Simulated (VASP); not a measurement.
# ScIr3 (Pm-3m) in VASP: notebook

ScIr3 is run at these levels: PBEsol; tasks: relaxation of cell and atoms.

All numbers are computed with VASP 6.6.1; they aren't measurements. Logs are shortened: lines on timing, memory, paths and dates and some standing lists are left out, and cuts for length are marked.

## Step 1: The cell of the first run

Symmetry: Pm-3m, No. 221, cubic system. Conventional cell: a = 3.928 Å, b = 3.928 Å, c = 3.928 Å, α = 90.00°, β = 90.00°, γ = 90.00°. Sc (site symmetry m-3m) has 12 Ir at 2.78 Å within 3.7 Å. Ir (site symmetry 4/mmm) has 4 Sc at 2.78 Å and 8 Ir at 2.78 Å within 3.7 Å.

## Step 2: Relaxation of cell and atoms, PBEsol, target pressure 20 GPa, at which the enthalpy is minimised

Input file INCAR:

```
SYSTEM = ScIr3
ALGO = Normal
EDIFF = 1E-6
EDIFFG = -0.01
ENCUT = 600
GGA = PS
IBRION = 2
ISIF = 3
ISMEAR = 1
LASPH = .TRUE.
LCHARG = .FALSE.
LREAL = .FALSE.
LWAVE = .FALSE.
NELM = 60
NSW = 100
PREC = Accurate
PSTRESS = 200.0
SIGMA = 0.15
```

Input file KPOINTS:

```
k-points
0
G
  7 7 7
  0 0 0
```

Input file POSCAR:

```
ScIr3
1.0
    3.9276700000      0.0000000000      0.0000000000
    0.0000000000      3.9276700000      0.0000000000
    0.0000000000      0.0000000000      3.9276700000
Sc Ir
1 3
Direct
    0.0000000000      0.0000000000      0.0000000000
    0.0000000000      0.5000000000      0.5000000000
    0.5000000000      0.5000000000      0.0000000000
    0.5000000000      0.0000000000      0.5000000000
```

Potentials or basis: VASP PAW PBE potentials, release 64 (Sc_sv, Ir).

The run is started by

```
> cat potpaw_PBE.64/Sc_sv/POTCAR potpaw_PBE.64/Ir/POTCAR > POTCAR
> mpirun -np 1 vasp_std > vasp.out
```

OUTCAR:

```text
SYSTEM = ScIr3
   EDIFF = 1E-6
   EDIFFG = -0.01
   ENCUT = 600
   GGA = PS
   IBRION = 2
   ISIF = 3
   ISMEAR = 1
   LASPH = .TRUE.
   LREAL = .FALSE.
   NELM = 60
   NSW = 100
   PREC = Accurate
   PSTRESS = 200.0

 ion  position               nearest neighbor table
   1  0.000  0.000  0.000-   2 2.78   3 2.78   4 2.78   2 2.78   4 2.78   2 2.78   3 2.78   2 2.78
                             3 2.78   4 2.78   4 2.78   3 2.78
   2  0.000  0.500  0.500-   1 2.78   3 2.78   4 2.78   1 2.78   3 2.78   1 2.78   4 2.78   1 2.78
                             3 2.78   4 2.78   3 2.78   4 2.78
   3  0.500  0.500  0.000-   1 2.78   2 2.78   4 2.78   2 2.78   4 2.78   1 2.78   4 2.78   4 2.78
                             1 2.78   2 2.78   2 2.78   1 2.78
   4  0.500  0.000  0.500-   1 2.78   2 2.78   3 2.78   1 2.78   3 2.78   2 2.78   3 2.78   3 2.78
                             1 2.78   2 2.78   1 2.78   2 2.78

  LATTYP: Found a simple cubic cell.
 ALAT       =     3.9276700000

  Lattice vectors:

 A1 = (   3.9276700000,   0.0000000000,   0.0000000000)
 A2 = (   0.0000000000,   3.9276700000,   0.0000000000)
 A3 = (   0.0000000000,   0.0000000000,   3.9276700000)

Analysis of symmetry for initial positions (statically):
=====================================================================
 Subroutine PRICEL returns:
 Original cell was already a primitive cell.

 Routine SETGRP: Setting up the symmetry group for a
 simple cubic supercell.

 Subroutine GETGRP returns: Found 48 space group operations
 (whereof 48 operations were pure point group operations)
 out of a pool of 48 trial point group operations.

The static configuration has the point symmetry O_h .

Analysis of symmetry for dynamics (positions and initial velocities):
=====================================================================
 Subroutine PRICEL returns:
 Original cell was already a primitive cell.

 Routine SETGRP: Setting up the symmetry group for a
 simple cubic supercell.

 Subroutine GETGRP returns: Found 48 space group operations
 (whereof 48 operations were pure point group operations)
 out of a pool of 48 trial point group operations.

The dynamic configuration has the point symmetry O_h .

 Subroutine INISYM returns: Found 48 space group operations
 (whereof 48 operations are pure point group operations),
 and found     1 'primitive' translations

----------------------------------------------------------------------------------------

                                     Primitive cell

  volume of cell :      60.5906

  direct lattice vectors                    reciprocal lattice vectors
[... 91 lines left out ...]
   NFREE  =      1    steps in history (QN), initial steepest desc. (CG)
   ISIF   =      3    stress and relaxation
   ISYM   =      2    0-nonsym 1-usesym 2-fastsym
   POTIM  = 0.5000    time-step for ionic-motion
   TEBEG  =    0.0;   TEEND  =   0.0 temperature during run
   PSTRESS=  200.0 pullay stress
   NELECT =      38.0000    total number of electrons
   NUPDOWN=      -1.0000    fix difference up-down
   EMIN   =  10.00;   EMAX   =-10.00  energy-range for DOS
   EFERMI =   0.00;   METHOD = LEGACY
   ISMEAR =     1;   SIGMA  =   0.15  broadening in eV -4-tet -1-fermi 0-gaus
   EFERMI_NEDOS =   21; number of points for ismear=-14 and -15
   IALGO  =     38    algorithm
   IMIX   =      4    mixing-type and parameters
     AMIX     =   0.40;   BMIX     =  1.00
     AMIX_MAG =   1.60;   BMIX_MAG =  1.00
  volume/ion in A,a.u.               =      15.15       102.22
  Fermi-wavevector in a.u.,A,eV,Ry     =   1.401310  2.648093 26.717367  1.963671
  Thomas-Fermi vector in A             =   2.524184
   LORBIT       =      0    0 simple, 1 ext, 2 COOP (PROOUT), +10 PAW based schemes
   GGA     = PS    functional components
   LHFCALC =     F    Hartree Fock is set to
   AEXX    =    0.0000 exact exchange contribution
   IVDW    =     0    specifies the selected vdW correction
   LEPSILON=     F    determine dielectric tensor
   LRPA    =     F    only Hartree local field effects (RPA)
 conjugate gradient relaxation of ions
 non-spin polarized calculation
 Methfessel and Paxton  Order N= 1 SIGMA  =   0.15
  energy-cutoff  :      600.00
  volume of cell :       60.59
 maximum number of plane-waves:      2034
 NGX is ok and might be reduce to    32
   NGX = 15   NGY = 15   NGZ = 15

--------------------------------------- Ionic step        1  -------------------------------------------

 number of electron      37.9999993 magnetization

 Free energy of the ion-electron system (eV)
  ---------------------------------------------------
  ext. energy  EPLUGINS =         0.00000000
  ---------------------------------------------------
  free energy    TOTEN  =       -38.43706091 eV

  energy without entropy =      -38.43621637  energy(sigma->0) =      -38.43677939

------------------------ aborting loop because EDIFF is reached ----------------------------------------

  FORCE on cell =-STRESS in cart. coord.  units (eV):
  Direction    XX          YY          ZZ          XY          YZ          ZX
  --------------------------------------------------------------------------------------
  -------------------------------------------------------------------------------------
  Total       -2.0629016     -2.0629016     -2.0629016      0.0000000     -0.0000000      0.0000000
  in kB      -54.5486631    -54.5486631    -54.5486631      0.0000000     -0.0000000      0.0000000
  external PRESSURE =    -254.5486631 kB  Pullay stress =     200.0000000 kB
[... 27 lines left out ...]
--------------------------------------- Ionic step        2  -------------------------------------------

 number of electron      38.0000000 magnetization

 E-fermi :  13.8359     XC(G=0): -15.5072

 val. band max:       13.7964932845   @ k =   0.4286   0.2857   0.1429
 cond. band min:      13.9527500652   @ k =   0.4286   0.2857   0.2857
 fundamental gap:      0.1562567806
 Fermi energy:        13.8359434940

 k-point     1 :       0.0000    0.0000    0.0000
  band No.  band energies     occupation
      1     -33.4097      2.00000
      2     -12.4427      2.00000
      3     -12.4427      2.00000
      4     -12.4427      2.00000
      5       1.5849      2.00000
      6       4.2120      2.00000
[... 628 lines left out ...]
--------------------------------------- Ionic step        5  -------------------------------------------

 number of electron      38.0000006 magnetization

 Free energy of the ion-electron system (eV)
  ---------------------------------------------------
  ext. energy  EPLUGINS =         0.00000000
  ---------------------------------------------------
  free energy    TOTEN  =       -38.24630915 eV

  energy without entropy =      -38.24257620  energy(sigma->0) =      -38.24506484

 E-fermi :   9.1209     XC(G=0): -13.7921

 val. band max:        9.1058076099   @ k =   0.4286   0.4286   0.4286
 cond. band min:       9.1419056126   @ k =   0.4286   0.2857   0.1429
 fundamental gap:      0.0360980027
 Fermi energy:         9.1209264097

 k-point     1 :       0.0000    0.0000    0.0000
  band No.  band energies     occupation
      1     -38.5908      2.00000
      2     -17.4383      2.00000
      3     -17.4383      2.00000
      4     -17.4383      2.00000
      5      -0.5476      2.00000
      6       2.3019      2.00000
[... 544 lines left out ...]
  energy  without entropy=      -38.2425761979  energy(sigma->0) =      -38.24506484

  enthalpy is  TOTEN    =       -31.2914073688 eV   P V=        6.9549017850

 reached required accuracy - stopping structural energy minimisation
```

CONTCAR:

```text
ScIr3
   1.00000000000000
     3.8193594190321782    0.0000000000000000    0.0000000000000000
     0.0000000000000000    3.8193594190321782    0.0000000000000000
    -0.0000000000000000   -0.0000000000000000    3.8193594190321782
  Sc              Ir
     1     3
Direct
     0.0000000000000000    0.0000000000000000    0.0000000000000000
     0.0000000000000000    0.5000000000000000    0.5000000000000000
     0.5000000000000000    0.5000000000000000    0.0000000000000000
     0.5000000000000000    0.0000000000000000    0.5000000000000000

  0.00000000E+00  0.00000000E+00  0.00000000E+00
  0.00000000E+00  0.00000000E+00  0.00000000E+00
  0.00000000E+00  0.00000000E+00  0.00000000E+00
  0.00000000E+00  0.00000000E+00  0.00000000E+00
```

It took 1.7 min on 1 thread of Intel Xeon Platinum 8259CL at 2.50GHz (Skylake/Cascade Lake), shared host; peak memory 0.2 GiB.

What came out:

- Free energy: -38.2463 eV
- Relaxed volume: 13.93 Å³/atom
- Relaxed cell: a = 3.819 Å, b = 3.819 Å, c = 3.819 Å, α = 90.00°, β = 90.00°, γ = 90.00°
- Space group after relaxing (to 0.05 Å): Pm-3m (No. 221)
- Energy change on relaxing (the enthalpy is what falls): +47.7 meV/atom
- Ionic steps: 5
- Pressure after relaxing: 20.0 GPa
- Band gap on the k mesh: zero (band 19 reaches 11.44 eV, above the bottom of band 20 at 8.71 eV)

Step by step:
| step | energy change (eV) | largest force (eV/Å) | pressure (GPa) | volume (Å³) |
| --- | --- | --- | --- | --- |
| 1 | 0.0000 | 0.0000 | -5.45 | 60.59 |
| 2 | 8.4724 | 0.0000 | 215.52 | 41.84 |
| 3 | 0.1273 | 0.0000 | 16.43 | 56.27 |
| 4 | 0.1690 | 0.0000 | 18.84 | 55.89 |
| 5 | 0.1908 | 0.0000 | 20.00 | 55.71 |

Final structure:
```yaml
crystal:
  lattice:
    - [3.81936, 0.00000, 0.00000]
    - [0.00000, 3.81936, 0.00000]
    - [0.00000, 0.00000, 3.81936]
  atoms:
    - { symbol: Sc, position: [0.00000, 0.00000, 0.00000] }
    - { symbol: Ir, position: [0.00000, 0.50000, 0.50000] }
    - { symbol: Ir, position: [0.50000, 0.50000, 0.00000] }
    - { symbol: Ir, position: [0.50000, 0.00000, 0.50000] }
```

Caveat: the cell is relaxed towards a set pressure, so the enthalpy falls and the energy may rise; the PAW data sets were made with another functional, which shifts forces and pressure a little; spin-orbit coupling is left out, which moves the levels of the heavy elements.

## Step 3: Relaxation of cell and atoms, PBEsol, target pressure 30 GPa, at which the enthalpy is minimised

Input file INCAR:

```
  PREC = Accurate
  ENCUT = 600
  EDIFF = 1E-7
  ISMEAR = 1
  SIGMA = 0.15
  LREAL = F
  LASPH = T
  NELM = 100
  ALGO = Normal
  ISIF = 3
  LWAVE = F
  LCHARG = F
  GGA = PS
  IBRION = 2
  NSW = 100
  EDIFFG = -0.01
  PSTRESS = 300.0
```

Input file KPOINTS:

```
Automatic mesh
0
Gamma
  7 7 7
```

POSCAR is that of step 2.

Potentials or basis: VASP PAW PBE potentials, release 64 (Sc_sv, Ir).

The run is started by

```
> cat potpaw_PBE.64/Sc_sv/POTCAR potpaw_PBE.64/Ir/POTCAR > POTCAR
> mpirun -np 1 vasp_std > vasp.out
```

Wall time 2.3 min (1 thread of Intel Xeon Platinum 8259CL at 2.50GHz (Skylake/Cascade Lake), shared host); peak memory 0.21 GiB.

The run converged. Its results:

| Quantity | Value |
| --- | --- |
| Free energy | -38.0240 eV |
| Relaxed volume | 13.57 Å³/atom |
| Relaxed cell | a = 3.786 Å, b = 3.786 Å, c = 3.786 Å, α = 90.00°, β = 90.00°, γ = 90.00° |
| Space group after relaxing (to 0.05 Å) | Pm-3m (No. 221) |
| Energy change on relaxing (the enthalpy is what falls) | +103.3 meV/atom |
| Ionic steps | 5 |
| Pressure after relaxing | 30.0 GPa |
| Band gap on the k mesh | zero (band 19 reaches 11.93 eV, above the bottom of band 20 at 9.05 eV) |

Step by step:
```tsv
step	energy change (eV)	largest force (eV/Å)	pressure (GPa)	volume (Å³)
1	0.0000	0.0000	-5.45	60.59
2	20.6934	0.0000	448.33	35.70
3	0.2379	0.0000	22.37	55.36
4	0.3326	0.0000	26.70	54.74
5	0.4130	0.0000	30.05	54.28
```

Final structure:
```cif
data_structure
_symmetry_space_group_name_H-M 'P 1'
_symmetry_Int_Tables_number 1
_cell_length_a 3.7864
_cell_length_b 3.7864
_cell_length_c 3.7864
_cell_angle_alpha 90.000
_cell_angle_beta 90.000
_cell_angle_gamma 90.000
_cell_volume 54.28
loop_
_atom_site_label
_atom_site_type_symbol
_atom_site_fract_x
_atom_site_fract_y
_atom_site_fract_z
_atom_site_occupancy
Sc1 Sc 0.00000 0.00000 0.00000 1
Ir1 Ir 0.00000 0.50000 0.50000 1
Ir2 Ir 0.50000 0.50000 0.00000 1
Ir3 Ir 0.50000 0.00000 0.50000 1
```

Levels at points of the mesh, in eV from the Fermi level:
| k point | band 17 | band 18 | band 19 | band 20 | band 21 | band 22 |
| --- | --- | --- | --- | --- | --- | --- |
| (0.00, 0.00, 0.00) | 1.82 | 2.43 | 2.43 | 2.43 | 3.29 | 3.29 |

Caveat: the cell is relaxed towards a set pressure, so the enthalpy falls and the energy may rise; the PAW data sets were made with another functional, which shifts forces and pressure a little; spin-orbit coupling is left out, which moves the levels of the heavy elements.

## Step 4: Relaxation of cell and atoms, PBEsol, target pressure 40 GPa, at which the enthalpy is minimised

Input file INCAR:

```
ALGO     = Normal         # electronic algorithm
EDIFF    = 1E-6           # SCF threshold, eV
EDIFFG   = -0.01          # ionic threshold
ENCUT    = 600            # plane-wave cutoff, eV
GGA      = PS             # functional
IBRION   = 2              # ionic algorithm
ISIF     = 3              # what is computed and relaxed
ISMEAR   = 1              # smearing method
LASPH    = T              # aspherical terms in the spheres
LCHARG   = F              # write CHGCAR
LREAL    = F              # projectors in reciprocal space
LWAVE    = F              # write WAVECAR
NELM     = 80             # most SCF steps
NSW      = 100            # ionic steps
PREC     = Accurate       # precision mode
PSTRESS  = 400.0        
SIGMA    = 0.15           # smearing width, eV
```

Input file KPOINTS:

```
k-points
0
Gamma
  7 7 7
```

POSCAR is that of step 3.

The run is started by

```
> cat potpaw_PBE.64/Sc_sv/POTCAR potpaw_PBE.64/Ir/POTCAR > POTCAR
> mpirun -np 1 vasp_std > vasp.out
```

It took 3.9 min on 1 thread of Intel Xeon Platinum 8259CL at 2.50GHz (Skylake/Cascade Lake), shared host; peak memory 0.21 GiB.

The run converged. Its results:

```
Free energy                                            : -37.7528 eV
Relaxed volume                                         : 13.26 Å³/atom
Relaxed cell                                           : a = 3.757 Å, b = 3.757 Å, c = 3.757 Å, α = 90.00°, β = 90.00°, γ = 90.00°
Space group after relaxing (to 0.05 Å)                 : Pm-3m (No. 221)
Energy change on relaxing (the enthalpy is what falls) : +171.1 meV/atom
Ionic steps                                            : 16
Pressure after relaxing                                : 40.0 GPa
Band gap on the k mesh                                 : zero (band 19 reaches 12.38 eV, above the bottom of band 20 at 9.36 eV)
```

The path:
| step | energy change (eV) | largest force (eV/Å) | pressure (GPa) | volume (Å³) |
| --- | --- | --- | --- | --- |
| 1 | 0.0000 | 0.0000 | -5.45 | 60.59 |
| 2 | 42.4518 | 0.0000 | 859.52 | 30.18 |
| 3 | 0.3223 | 0.0000 | 26.27 | 54.80 |
| 4 | 0.4824 | 0.0000 | 32.75 | 53.93 |
| 5 | 0.6906 | 0.0000 | 40.22 | 53.01 |
| 6 | 0.6548 | 0.0000 | 38.99 | 53.16 |
| 7 | 0.6574 | 0.0000 | 39.08 | 53.15 |
| 8 | 0.6650 | 0.0000 | 39.34 | 53.12 |
| 9 | 0.6652 | 0.0000 | 39.34 | 53.12 |
| 10 | 0.6655 | 0.0000 | 39.35 | 53.12 |
| 11 | 0.6663 | 0.0000 | 39.36 | 53.11 |
| 12 | 0.6677 | 0.0000 | 39.43 | 53.11 |
| 13 | 0.6707 | 0.0000 | 39.54 | 53.09 |
| 14 | 0.6766 | 0.0000 | 39.74 | 53.07 |
| 15 | 0.6886 | 0.0000 | 40.15 | 53.02 |
| 16 | 0.6843 | 0.0000 | 40.01 | 53.04 |

Final structure:
```
CELL_PARAMETERS angstrom
3.75723 0.00000 0.00000
0.00000 3.75723 0.00000
0.00000 0.00000 3.75723
ATOMIC_POSITIONS crystal
Sc 0.00000 0.00000 0.00000
Ir 0.00000 0.50000 0.50000
Ir 0.50000 0.50000 0.00000
Ir 0.50000 0.00000 0.50000
```

Levels at points of the mesh, in eV from the Fermi level:
| k point | band 15 | band 16 | band 17 | band 18 | band 19 | band 20 | band 21 | band 22 | band 23 |
| --- | --- | --- | --- | --- | --- | --- | --- | --- | --- |
| (0.00, 0.00, 0.00) | 0.24 | 0.24 | 1.90 | 2.53 | 2.53 | 2.53 | 3.38 | 3.38 | 3.38 |

Caveat: the cell is relaxed towards a set pressure, so the enthalpy falls and the energy may rise; the PAW data sets were made with another functional, which shifts forces and pressure a little; spin-orbit coupling is left out, which moves the levels of the heavy elements.

## Step 5: The runs side by side

```csv
cell,gap on the mesh (eV),pressure (GPa)
relaxed to 20 GPa,none,20.0
relaxed to 30 GPa,none,30.0
relaxed to 40 GPa,none,40.0
```

Alike in all rows: task relaxation of cell and atoms; level PBEsol; potentials or basis VASP PAW PBE potentials, release 64 (Sc_sv, Ir); no spin polarisation; k mesh 7 × 7 × 7; cutoff (eV) 600; smearing methfessel-paxton 0.15 eV.

Caveats: the cell is relaxed towards a set pressure, so the enthalpy falls and the energy may rise; the PAW data sets were made with another functional, which shifts forces and pressure a little; spin-orbit coupling is left out, which moves the levels of the heavy elements.

Total energies depend on the potentials used, so only differences within one code and one set of settings carry meaning.
